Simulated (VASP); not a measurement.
# The (1 0 0) face of GaNi: what the settings do to the work function

Wanted: the error that each setting leaves in the work function or ionisation potential of the (1 0 0) face of GaNi. The start is a cell from a database of measured crystal structures.

Method: PBEsol, spin-polarised from a ferromagnetic start; plane waves and PAW (Ga_d, Ni_pv), in the first sound run; inputs show where later runs differ, in VASP 6.6.1.

Most raw output is cut from this account.

The database entry behind the starting cell differs from later determinations by our own check (about 0.2 % long), so it need not match the best structure at ambient conditions.

## (1) The starting structure

The cell holds 7 atoms: 4 Ga and 3 Ni. Cell: a = 2.886 Å, b = 2.886 Å, c = 23.658 Å, α = 90.0°, β = 90.0°, γ = 90.0°. It derives from GaNi. the (1 0 0) slab of GaNi, cut from the database cell. Vacuum lies along c.

## (2) The base run

The base run sets the number that all others are held against.

INCAR

```
SYSTEM = Ga4Ni3
PREC = Normal
ENCUT = 450
EDIFF = 1E-06
NELM = 120
ISMEAR = 0
SIGMA = 0.05
LREAL = .FALSE.
ALGO = Normal
GGA = PS
NBANDS = 65
ISPIN = 2
MAGMOM = 0 0 0 0 1 1 1
LMAXMIX = 4
LORBIT = 11
LWAVE = .FALSE.
LCHARG = .FALSE.
KPAR = 4
IDIPOL = 3
LDIPOL = .TRUE.
DIPOL = 0.5 0.5 0.5
LVHAR = .TRUE.
LVACPOTAV = .TRUE.
NEDOS = 1500
```

POSCAR

```
Ga4Ni3
1.0
    2.8860000000      0.0000000000      0.0000000000
    0.0000000000      2.8860000000      0.0000000000
    0.0000000000      0.0000000000     23.6580000000
Ga Ni
4 3
Direct
    0.0000000000      0.0000000000      0.3170175000
    0.0000000000      0.0000000000      0.4390058300
    0.0000000000      0.0000000000      0.5609941700
    0.0000000000      0.0000000000      0.6829825000
    0.5000000000      0.5000000000      0.3780116700
    0.5000000000      0.5000000000      0.5000000000
    0.5000000000      0.5000000000      0.6219883300
```

KPOINTS

```
Automatic mesh
0
Gamma
9 9 1
0 0 0
```

PAW data sets: Ga_d and Ni_pv (PBE family, release 64).

Command:

```
mpirun -np 4 vasp_std
```

Run time: 47 s. Hardware: 4 MPI ranks of Intel Xeon 6975P-C (Granite Rapids), shared host; peak memory 1.4 GiB; 3.1 min of CPU time.

The moments of the start collapse, so the state is non-magnetic; other starts or orders were not tried. LASPH is off, so gradient terms of the non-spherical density inside the spheres are left out; for open d or f shells this can shift gaps and moments. The PAW data sets were made with PBE, which is usual practice but a small mismatch for other functionals.

This step gave:

| Item | Value |
| --- | --- |
| electronic cycles | 33 |
| electrons | 100 |
| free energy (TOTEN) | -33.05 eV |
| energy at zero smearing | -33.05 eV |
| Fermi energy | 1.282 eV |
| metallic | yes |
| dipole moment | 0, 0, 0 e·Å |
| vacuum levels | 5.733, 5.733 eV |
| work functions of the upper and lower face | 4.451, 4.451 eV |
| highest filled level below the vacuum | 4.451 eV |

The spin moment in the PAW sphere vanishes on all atoms.

The planar average of the electrostatic potential oscillates, so the rows of the table below give means over windows of 1 Å about each position, cut where the curve ends. Its maxima inside the range that stand out by 2 % of the span (Å: eV): 8.3: -6.15, 9.6: -6.09, 11.2: -6.12, 12.5: -6.12, 14.1: -6.09, 15.4: -6.15. Its minima: 7.5: -11.1, 8.9: -10.3, 10.4: -11.4, 11.8: -10.2, 13.2: -11.4, 14.7: -10.3, 16.1: -11.1.

Zero at the Fermi level. The planar average of the electrostatic potential by height; means over each step:

height (Å), planar average of the electrostatic potential (eV) and a bar from the least value:
```
        0        4.5 ##############################
        1        4.5 ##############################
        2        4.5 ##############################
        3        4.5 ##############################
        4        4.4 ##############################
        5        4.4 ##############################
        6        3.2 ###########################
        7       -5.7 ########
        8       -8.3 ###
        9       -8.7 ##
       10       -8.9 #
       11       -8.0 ###
       12       -8.6 ##
       13       -9.5 
       14       -7.7 ####
       15       -8.3 ###
       16       -9.6 
       17       -1.4 #################
       18        3.9 #############################
       19        4.4 ##############################
       20        4.4 ##############################
       21        4.5 ##############################
       22        4.5 ##############################
       23        4.5 ##############################
```

Density of states in the PAW spheres, an atom over height of the layer and energy from the Fermi level.

Values in states/eV, 22 rows by 7 columns, each cell a mean:
```
0.45 0.56 0.19 0.40 0.19 0.56 0.45
0.43 0.95 0.20 0.80 0.20 0.95 0.43
0.29 1.70 0.12 1.45 0.12 1.70 0.29
0.07 0.60 0.04 0.71 0.04 0.60 0.07
0.07 1.22 0.05 1.41 0.05 1.22 0.07
0.11 4.70 0.14 5.43 0.14 4.70 0.11
0.11 4.29 0.18 4.26 0.18 4.29 0.11
0.18 2.32 0.14 2.37 0.14 2.32 0.18
0.33 2.52 0.26 2.18 0.26 2.52 0.33
0.27 1.32 0.27 1.04 0.27 1.32 0.27
0.19 0.85 0.33 0.85 0.33 0.85 0.19
0.09 0.36 0.24 0.52 0.24 0.36 0.09
0.06 0.23 0.23 0.41 0.23 0.23 0.06
0.10 0.18 0.14 0.20 0.14 0.18 0.10
0.21 0.21 0.17 0.16 0.17 0.21 0.21
0.12 0.13 0.12 0.10 0.12 0.13 0.12
0.28 0.17 0.21 0.18 0.21 0.17 0.28
0.24 0.14 0.21 0.12 0.21 0.14 0.24
0.18 0.06 0.11 0.05 0.11 0.06 0.18
0.17 0.08 0.24 0.08 0.24 0.08 0.17
0.26 0.08 0.20 0.07 0.20 0.08 0.26
0.13 0.04 0.20 0.06 0.20 0.04 0.13
```
Columns: height of the layer (Å) from 7.5 to 16.2; rows upwards: energy from the Fermi level (eV) from -7.9 to 0.5.

Force by atom:

```csv
atom,x (eV/Å),y (eV/Å),z (eV/Å),size
Ga1,0.0000,0.0000,-0.0825,0.0825
Ga2,0.0000,0.0000,-0.0307,0.0307
Ga3,0.0000,0.0000,0.0307,0.0307
Ga4,0.0000,0.0000,0.0825,0.0825
Ni5,0.0000,0.0000,0.0861,0.0861
Ni6,0.0000,0.0000,0.0000,0.0000
Ni7,0.0000,0.0000,-0.0861,0.0861
```

The highest filled level lies 4.45 eV below the vacuum at the upper face.

The map of layer states is cut here 0.5 eV above the Fermi level, so it leaves out the states above that.

## (3) Another mesh, mesh points along a 3, k-mesh 3×3×1

The mesh decides how well the Fermi level or the band edge is found.

INCAR: that of step 2 with these lines changed.

```diff
@@ -17,3 +17,3 @@
 LCHARG = .FALSE.
-KPAR = 4
+NCORE = 4
 IDIPOL = 3
@@ -23,2 +23 @@
 LVACPOTAV = .TRUE.
-NEDOS = 1500
```

POSCAR is that of step 2.

KPOINTS

```
Automatic mesh
0
Gamma
3 3 1
0 0 0
```

Command:

```
mpirun -np 4 vasp_std
```

Wall time 12 s (4 MPI ranks); peak memory 0.5 GiB; 47 s of CPU time.

The magnetic state follows from one typed start and may not be the lowest.

This step gave:

- free energy (TOTEN): -32.31 eV
- energy at zero smearing: -32.30 eV
- Fermi energy: 1.444 eV
- moment of the cell, from the last line of the log: 0.8004 μB
- vacuum levels: 5.684, 5.684 eV
- work functions of the upper and lower face: 4.240, 4.240 eV
- highest filled level below the vacuum: 4.240 eV

Spin moment in the PAW sphere by atom:

```
atom  spin moment in the PAW sphere (μB)
 Ga1                               0.085
 Ga2                               0.023
 Ga3                               0.023
 Ga4                               0.085
 Ni5                               0.160
 Ni6                               0.019
 Ni7                               0.160
```

Force by atom:

```csv
atom,x (eV/Å),y (eV/Å),z (eV/Å),size
Ga1,0.000,0.000,0.371,0.371
Ga2,0.000,0.000,-0.178,0.178
Ga3,0.000,0.000,0.178,0.178
Ga4,0.000,0.000,-0.371,0.371
Ni5,0.000,0.000,0.012,0.012
Ni6,0.000,0.000,0.000,0.000
Ni7,0.000,0.000,-0.012,0.012
```

Against the base run its depth below the vacuum changes by -0.21 eV and the energy by +105.9 meV an atom.

## (4) Another mesh, mesh points along a 6, k-mesh 6×6×1

INCAR: that of step 3 with these lines changed.

```diff
@@ -17,3 +17,3 @@
 LCHARG = .FALSE.
-NCORE = 4
+KPAR = 4
 IDIPOL = 3
```

POSCAR is that of step 3.

KPOINTS

```
Automatic mesh
0
Gamma
6 6 1
0 0 0
```

Command:

```
mpirun -np 4 vasp_std
```

Elapsed: 37 s, on 4 MPI ranks; peak memory 1.2 GiB.

Against the base run its depth below the vacuum changes by -0.12 eV and the energy by +7.0 meV an atom.

## (5) Another mesh, mesh points along a 12, k-mesh 12×12×1

INCAR is that of step 4.

POSCAR is that of step 4.

KPOINTS

```
Automatic mesh
0
Gamma
12 12 1
0 0 0
```

Command:

```
mpirun -np 4 vasp_std
```

The job ended after 76 s (4 MPI ranks; peak memory 1.9 GiB; 5 min of CPU time).

The spin moment in the PAW sphere vanishes on all atoms.

Against the base run its depth below the vacuum changes by -0.07 eV and the energy by +0.5 meV an atom.

## (6) Comparing the runs

Times are for 4 MPI ranks of Intel Xeon 6975P-C (Granite Rapids), shared host. Results by setting:

```
no.  mesh points along a  highest filled level below the vacuum (eV)  energy at zero smearing (eV)  time  memory (GiB)
  1                    3                                       4.240                        -32.30  12 s           0.5
  2                    6                                       4.335                        -33.00  37 s           1.2
  3                   12                                       4.380                        -33.04  76 s           1.9
```

## (7) Another vacuum, vacuum width 5

Too little vacuum lets the faces of neighbouring images overlap, and too much only costs plane waves.

INCAR is that of step 5.

POSCAR

```
Ga4Ni3
1.0
    2.8860000000      0.0000000000      0.0000000000
    0.0000000000      2.8860000000      0.0000000000
    0.0000000000      0.0000000000     13.6579999700
Ga Ni
4 3
Direct
    0.0000000000      0.0000000000      0.1830429057
    0.0000000000      0.0000000000      0.3943476294
    0.0000000000      0.0000000000      0.6056523706
    0.0000000000      0.0000000000      0.8169570943
    0.5000000000      0.5000000000      0.2886952762
    0.5000000000      0.5000000000      0.5000000000
    0.5000000000      0.5000000000      0.7113047238
```

KPOINTS

```
Automatic mesh
0
Gamma
9 9 1
0 0 0
```

Command:

```
mpirun -np 4 vasp_std
```

Run time: 19 s. Hardware: 4 MPI ranks; peak memory 0.94 GiB; 72 s of CPU time.

Numbers from this step:

| Quantity | Value |
| --- | --- |
| electronic cycles | 21 |
| free energy (TOTEN) | -33.10 eV |
| energy at zero smearing | -33.10 eV |
| Fermi energy | 5.546 eV |

Force by atom:

```
atom  x (eV/Å)  y (eV/Å)  z (eV/Å)   size
 Ga1     0.000     0.000    -0.048  0.048
 Ga2     0.000     0.000    -0.076  0.076
 Ga3     0.000     0.000     0.076  0.076
 Ga4     0.000     0.000     0.048  0.048
 Ni5     0.000     0.000     0.120  0.120
 Ni6     0.000     0.000     0.000  0.000
 Ni7     0.000     0.000    -0.120  0.120
```

The program found no flat vacuum in this gap and printed no vacuum level, so no level below the vacuum can be given.

## (8) Another vacuum, vacuum width 8

INCAR is that of step 7.

POSCAR

```
Ga4Ni3
1.0
    2.8860000000      0.0000000000      0.0000000000
    0.0000000000      2.8860000000      0.0000000000
    0.0000000000      0.0000000000     16.6579999700
Ga Ni
4 3
Direct
    0.0000000000      0.0000000000      0.2401248654
    0.0000000000      0.0000000000      0.4133749504
    0.0000000000      0.0000000000      0.5866250496
    0.0000000000      0.0000000000      0.7598751346
    0.5000000000      0.5000000000      0.3267499150
    0.5000000000      0.5000000000      0.5000000000
    0.5000000000      0.5000000000      0.6732500850
```

KPOINTS is that of step 7.

Command:

```
mpirun -np 4 vasp_std
```

It took 26 s on 4 MPI ranks; peak memory 1.1 GiB.

The program found no flat vacuum in this gap and printed no vacuum level, so no level below the vacuum can be given.

## (9) Another vacuum, vacuum width 24

INCAR is that of step 8.

POSCAR

```
Ga4Ni3
1.0
    2.8860000000      0.0000000000      0.0000000000
    0.0000000000      2.8860000000      0.0000000000
    0.0000000000      0.0000000000     32.6579999700
Ga Ni
4 3
Direct
    0.0000000000      0.0000000000      0.3674444244
    0.0000000000      0.0000000000      0.4558148057
    0.0000000000      0.0000000000      0.5441851943
    0.0000000000      0.0000000000      0.6325555756
    0.5000000000      0.5000000000      0.4116296187
    0.5000000000      0.5000000000      0.5000000000
    0.5000000000      0.5000000000      0.5883703813
```

KPOINTS is that of step 8.

Command:

```
mpirun -np 4 vasp_std
```

It took 76 s on 4 MPI ranks; peak memory 1.8 GiB; 5 min of CPU time.

Against the base run its depth below the vacuum changes by -0.00 eV and the energy by +0.1 meV an atom.

## (10) The series together

Times are for 4 MPI ranks of Intel Xeon 6975P-C (Granite Rapids), shared host. Results by setting:

```csv
no.,vacuum width,electronic cycles,free energy (TOTEN) (eV),pressure (GPa),"moment of the cell, from the last line of the log (μB)",time,memory (GiB)
1,5,21,-33.10,-2.940,0,19 s,0.94
2,8,24,-33.05,-2.218,3.00e-4,26 s,1.1
3,24,37,-33.05,-1.119,0,76 s,1.8
```

## (11) A lower cutoff, ENCUT 270

A lower cutoff is cheaper, and the test is whether a potential difference survives it better than the total energy.

INCAR: that of step 9 with these lines changed.

```diff
@@ -2,3 +2,3 @@
 PREC = Normal
-ENCUT = 450
+ENCUT = 270
 EDIFF = 1E-06
```

POSCAR

```
Ga4Ni3
1.0
    2.8860000000      0.0000000000      0.0000000000
    0.0000000000      2.8860000000      0.0000000000
    0.0000000000      0.0000000000     23.6580000000
Ga Ni
4 3
Direct
    0.0000000000      0.0000000000      0.3170175000
    0.0000000000      0.0000000000      0.4390058300
    0.0000000000      0.0000000000      0.5609941700
    0.0000000000      0.0000000000      0.6829825000
    0.5000000000      0.5000000000      0.3780116700
    0.5000000000      0.5000000000      0.5000000000
    0.5000000000      0.5000000000      0.6219883300
```

KPOINTS is that of step 9.

Command:

```
mpirun -np 4 vasp_std
```

Run time: 21 s. Hardware: 4 MPI ranks; peak memory 0.87 GiB.

Numbers from this step:

- electronic cycles: 32
- free energy (TOTEN): -29.08 eV
- energy at zero smearing: -29.08 eV
- Fermi energy: 1.198 eV
- highest filled level below the vacuum: 4.505 eV

Against the base run its depth below the vacuum changes by +0.05 eV and the energy by +567.1 meV an atom. The program printed no vacuum level, so the number is read from the planar average a third of the way across the gap.

## (12) A lower cutoff, ENCUT 360

INCAR: that of step 11 with these lines changed.

```diff
@@ -2,3 +2,3 @@
 PREC = Normal
-ENCUT = 270
+ENCUT = 360
 EDIFF = 1E-06
```

POSCAR is that of step 11.

KPOINTS is that of step 11.

Command:

```
mpirun -np 4 vasp_std
```

Run time: 35 s. Hardware: 4 MPI ranks; peak memory 1.1 GiB.

Numbers from this step:

| Quantity | Value |
| --- | --- |
| electronic cycles | 33 |
| free energy (TOTEN) | -32.93 eV |
| energy at zero smearing | -32.93 eV |
| Fermi energy | 1.277 eV |
| highest filled level below the vacuum | 4.456 eV |

Against the base run its depth below the vacuum changes by +0.01 eV and the energy by +16.8 meV an atom. The program printed no vacuum level, so the number is read from the planar average a third of the way across the gap.

## (13) Another smearing width, SIGMA 0.02

The width trades sharpness at the Fermi level against the mesh needed.

INCAR: that of step 12 with these lines changed.

```diff
@@ -2,3 +2,3 @@
 PREC = Normal
-ENCUT = 360
+ENCUT = 450
 EDIFF = 1E-06
@@ -6,3 +6,3 @@
 ISMEAR = 0
-SIGMA = 0.05
+SIGMA = 0.02
 LREAL = .FALSE.
```

POSCAR is that of step 12.

KPOINTS is that of step 12.

Command:

```
mpirun -np 4 vasp_std
```

Wall time 50 s (4 MPI ranks); peak memory 1.4 GiB.

Numbers from this step:

| Property | Result |
| --- | --- |
| electronic cycles | 35 |
| free energy (TOTEN) | -33.05 eV |
| energy at zero smearing | -33.04 eV |
| Fermi energy | 1.278 eV |
| moment of the cell, from the last line of the log | 0.0596 μB |
| vacuum levels | 5.741, 5.741 eV |
| work functions of the upper and lower face | 4.463, 4.463 eV |
| highest filled level below the vacuum | 4.463 eV |

Against the base run its depth below the vacuum changes by +0.01 eV and the energy by +0.0 meV an atom.

## (14) Another smearing width, SIGMA 0.4

INCAR: that of step 13 with these lines changed.

```diff
@@ -6,3 +6,3 @@
 ISMEAR = 0
-SIGMA = 0.02
+SIGMA = 0.4
 LREAL = .FALSE.
```

POSCAR is that of step 13.

KPOINTS is that of step 13.

Command:

```
mpirun -np 4 vasp_std
```

Wall time 45 s (4 MPI ranks); peak memory 1.4 GiB.

This step gave:

| Property | Result |
| --- | --- |
| electronic cycles | 31 |
| free energy (TOTEN) | -33.23 eV |
| energy at zero smearing | -33.05 eV |
| Fermi energy | 1.326 eV |
| vacuum levels | 5.727, 5.727 eV |
| work functions of the upper and lower face | 4.401, 4.401 eV |
| highest filled level below the vacuum | 4.401 eV |

Against the base run its depth below the vacuum changes by -0.05 eV and the energy by -1.1 meV an atom.

## (15) All levels side by side

Times are for 4 MPI ranks of Intel Xeon 6975P-C (Granite Rapids), shared host. The series side by side:

```csv
no.,run,electronic cycles,cutoff used less the lowest (eV),free energy (TOTEN) (eV),pressure (GPa),"moment of the cell, from the last line of the log (μB)",time,memory (GiB)
1,base run,33,180,-33.05,-1.570,0,47 s,1.4
2,series over the cutoff,32,0,-29.08,-65.87,-1.00e-4,21 s,0.87
3,series over the cutoff,33,90,-32.93,-4.938,0,35 s,1.1
4,series over the smearing,35,180,-33.05,-1.572,0.0596,50 s,1.4
5,series over the smearing,31,180,-33.23,-1.367,0,45 s,1.4
```

## (16) Another level, functional LDA

This step: LDA, spin-polarised from a ferromagnetic start; plane waves and PAW (Ga_d, Ni_pv) (VASP 6.6.1).

Beside the numerical settings stands the choice of exchange and correlation.

INCAR: that of step 14 with these lines changed.

```diff
@@ -6,6 +6,6 @@
 ISMEAR = 0
-SIGMA = 0.4
+SIGMA = 0.05
 LREAL = .FALSE.
 ALGO = Normal
-GGA = PS
+GGA = CA
 NBANDS = 65
```

POSCAR is that of step 14.

KPOINTS is that of step 14.

Command:

```
mpirun -np 4 vasp_std
```

It took 41 s on 4 MPI ranks; peak memory 1.2 GiB; 2.7 min of CPU time.

(Continued in part 2 of 2.)

[Lines on the potential files, build, host, timing and source positions are cut from VASP's logs without a mark.]

[Logs are printed without paths, hosts, clocks, repeated set-up lines and the standing remarks that a program may print on its own settings, such as how far it seeks lower states.]

[Hosts, paths, dates, database ids (printed as entryN), source tags and the programs' standing remarks are cut or masked in the printed files.]

[Runs that stopped without an error message from VASP are left out.]

[In band tables of VASP the shares of atoms and orbitals are scaled to a sum of 1 inside the atoms' spheres.]
